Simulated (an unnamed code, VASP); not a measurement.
# Cross-check of Al32O49 (start site: O_i (8-fold void)) between VASP and the unnamed code, part 2 of 2

Aim: how closely do two programs agree when they are given the same cell, functional and k mesh? Of the first pair: The structure shown is the start of the unnamed-code relaxation below; VASP solves that cell, so the two are compared at the walk's first step.

VASP 6.6.1 and the unnamed code.

So far. Step 3 (VASP: single point, HSE06, start cell, pair 1): The run ends at a pressure of 5.70 GPa, with forces up to 0.14 eV/Å.

**6. VASP: single point, HSE06, relaxed atoms in a fixed cell, pair 2**

Level of this step: HSE06; plane waves and PAW (Al, O) (VASP).

The same cell, functional and mesh now go to VASP, with its own data sets.

The run reads the wave functions of an earlier VASP run, which isn't shown here.

The input, INCAR:

```
SYSTEM = Al32O49
PREC = Accurate
ENCUT = 520
EDIFF = 1E-06
NELM = 100
ISMEAR = 0
SIGMA = 0.01
LREAL = Auto
ALGO = Normal
LHFCALC = .TRUE.
AEXX = 0.25
GGA = PE
HFSCREEN = 0.208
LASPH = .TRUE.
NELECT = 392
NBANDS = 252
PRECFOCK = Fast
LORBIT = 11
LWAVE = .FALSE.
LCHARG = .FALSE.
ISIF = 2
```

The input, POSCAR:

```
Al32O49
1.0
    4.7733053200      2.7558691200      8.6752450800
   -4.7733053200      2.7558691200      8.6752450800
    0.0000000000     -5.5117382400      8.6752450800
Al O
32 49
Direct
    0.3163835913      0.3321660331      0.3107869558
    0.4371886335      0.4195066302      0.4315894640
    0.0741449671      0.0760933072      0.0704453281
    0.1703079216      0.1799047264      0.1774743353
    0.3267034242      0.3279991015      0.8282293725
    0.4380481749      0.4227622357      0.9511837630
    0.0740319834      0.0746107629      0.5738588288
    0.1826205418      0.1774899827      0.6680344166
    0.3241083870      0.8253373225      0.3217563038
    0.4262248399      0.9263311163      0.4238651375
    0.0640913848      0.5727064314      0.0697939890
    0.1667320467      0.6789329695      0.1720294482
    0.3229831578      0.8268034505      0.8237015059
    0.4251036165      0.9239114317      0.9296019586
    0.0799414701      0.5741706118      0.5653628244
    0.1741169329      0.6770547443      0.6739378194
    0.7968126256      0.3289057794      0.3099383756
    0.9197530046      0.4236729878      0.4212748830
    0.5792138529      0.0733579959      0.0731122396
    0.6692216729      0.1960972567      0.1809457293
    0.8307635042      0.3208450201      0.8171845070
    0.9307820506      0.4308171310      0.9172155027
    0.5759424342      0.0727382983      0.5812408765
    0.6781711082      0.1789498239      0.6838933062
    0.8183703934      0.8277637286      0.3228648420
    0.9242653711      0.9248612596      0.4249980989
    0.5670282984      0.5555825608      0.0787507697
    0.6748548877      0.6783089463      0.1687721466
    0.8230647384      0.8235177463      0.8226230939
    0.9253611463      0.9281385879      0.9249081843
    0.5704961838      0.5717542621      0.5776768925
    0.6775349949      0.6755762807      0.6738211723
    0.2200820264      0.0284465218      0.3748076355
    0.4718179433      0.1238142332      0.2783483148
    0.0212949974      0.3733685863      0.2251533087
    0.3730803780      0.2242773275      0.0345602837
    0.1256122250      0.2792723366      0.4687112662
    0.2403492468      0.4830535210      0.1282297062
    0.2232513328      0.0315644638      0.8703906425
    0.4674511414      0.1213971015      0.7889775929
    0.0334712882      0.3758292120      0.7145027780
    0.3825342001      0.2248182247      0.5194719612
    0.1271149925      0.2775214907      0.9699736735
    0.2792609738      0.4723945213      0.6223611814
    0.2285001827      0.5268479435      0.3654439120
    0.4696219836      0.6278581548      0.2761620445
    0.0265165390      0.8770798818      0.2192559737
    0.3684881645      0.7278441452      0.0275212284
    0.1264790526      0.7789566041      0.4662239958
    0.2740095816      0.9739246114      0.1265731643
    0.2108919806      0.5322708104      0.8718915295
    0.4707071413      0.6247890710      0.7825261548
    0.0296417303      0.8758350980      0.7183290740
    0.3731657270      0.7232232930      0.5278914388
    0.1225657668      0.7856821556      0.9671426357
    0.2817535501      0.9727114301      0.6214919291
    0.7204446413      0.0238170079      0.3794935601
    0.9654425828      0.1268705641      0.2772715060
    0.6277499711      0.3483807962      0.2561821868
    0.8787867915      0.2241126943      0.0205181070
    0.6197496769      0.2686096863      0.5076205390
    0.8055432601      0.4926673268      0.0984564531
    0.7239158325      0.0214649374      0.8754994047
    0.9803582548      0.1223575833      0.7743351769
    0.5228225308      0.3782939486      0.7266692913
    0.8760765167      0.2193972264      0.5370770328
    0.6495261774      0.2590002891      0.9423957396
    0.7780014090      0.4741412764      0.6208587354
    0.7134136004      0.5273943114      0.3748920245
    0.9589944291      0.6302703610      0.2805294959
    0.5272662465      0.8758371978      0.2207069865
    0.8724793220      0.7301941358      0.0240588919
    0.6214067174      0.7777353918      0.4739621327
    0.7779584440      0.9713982560      0.1250101143
    0.7274575970      0.5275543067      0.8691854640
    0.9736345119      0.6293038105      0.7676206412
    0.5287165230      0.8745862186      0.7214516546
    0.8775895553      0.7200983594      0.5247215558
    0.6229537003      0.7802690802      0.9700205274
    0.7808231023      0.9659833139      0.6254187317
    0.4918035009      0.4032854519      0.1201873269
```

The input, KPOINTS:

```
Automatic mesh
0
Gamma
1 1 1
0 0 0
```

PAW data sets: Al and O (PBE family, release 64).

Command:

```bash
$ export OMP_NUM_THREADS=3
$ mpirun -np 1 vasp_gam
```

The log of the run:

```text
[... set-up lines as in an earlier step ...]
 entering main loop
       N       E                     dE             d eps       ncg     rms          rms(c)
DAV:   1    -0.707576598896E+03   -0.70758E+03   -0.17627E+01   624   0.875E+00    0.396E+01
DAV:   2    -0.707704063053E+03   -0.12746E+00   -0.50136E-01   640   0.151E+00    0.292E+01
DAV:   3    -0.707673326455E+03    0.30737E-01   -0.25979E-02   584   0.340E-01    0.184E+01
DAV:   4    -0.707664242912E+03    0.90835E-02   -0.61596E-03   576   0.161E-01    0.111E+01
[...]
DAV:  10    -0.707659652875E+03    0.88079E-05   -0.49569E-06   552   0.583E-03    0.426E-01
DAV:  11    -0.707659651122E+03    0.17532E-05   -0.16811E-06   392   0.372E-03    0.249E-01
DAV:  12    -0.707659651296E+03   -0.17345E-06   -0.81435E-07   344   0.267E-03
   1 F= -.70765965E+03 E0= -.70765965E+03  d E =-.233605E-18
```

From OUTCAR (step 6):

```text
  FREE ENERGIE OF THE ION-ELECTRON SYSTEM (eV)
  ---------------------------------------------------
  free  energy   TOTEN  =      -707.6596512958 eV

  energy  without entropy=     -707.6596512958  energy(sigma->0) =     -707.65965130
```

The run ends at a pressure of 5.91 GPa, with forces up to 0.036 eV/Å.

**7. Side by side**

Compared:

| quantity | unnamed code | VASP | difference |
| --- | --- | --- | --- |
| gap on the k mesh (eV) | 6.751 | 6.729 | +0.022 |

The largest component of a force difference here is 30 meV/Å. A gap on the mesh is an upper bound, since the band edges may lie between its points. VASP's last cycles still show a density residual of 2e-02, so its state may not be settled. The cell carries a charge of -2 e against a uniform background, so its pressure also hangs on how the neutralising background is counted, and in a defect's cell a gap may be the spacing between its levels.

**8. Summary of results**

```yaml
r_m_s_force_difference_single_point_hse06_start_cell_pair_1: 9.7 meV/Å
difference_in_gap_on_the_k_mesh_single_point_hse06_relaxed_atoms_in_a_fixed_cell_pair_2: 0.022 eV
r_m_s_force_difference_single_point_hse06_relaxed_atoms_in_a_fixed_cell_pair_2: 9.6 meV/Å
```

What this shows: The r.m.s. force difference is 9.7 meV/Å (single point, HSE06, start cell, pair 1), within the 12 meV/Å picked in this series as the mark of a large difference. Such differences can come from data sets, numerical settings and the points named under the comparisons, not from the functional's error against experiment.

[Lines on the potential files, build, host, timing and source positions are cut from VASP's logs without a mark.]

[Logs are printed without paths, hosts, clocks, repeated set-up lines and the standing remarks that a program may print on its own settings, such as how far it seeks lower states.]

[Hosts, paths, dates, database ids (printed as entryN), source tags and the programs' standing remarks are cut or masked in the printed files.]

[VASP runs that did not converge can be left out without a line of their own.]
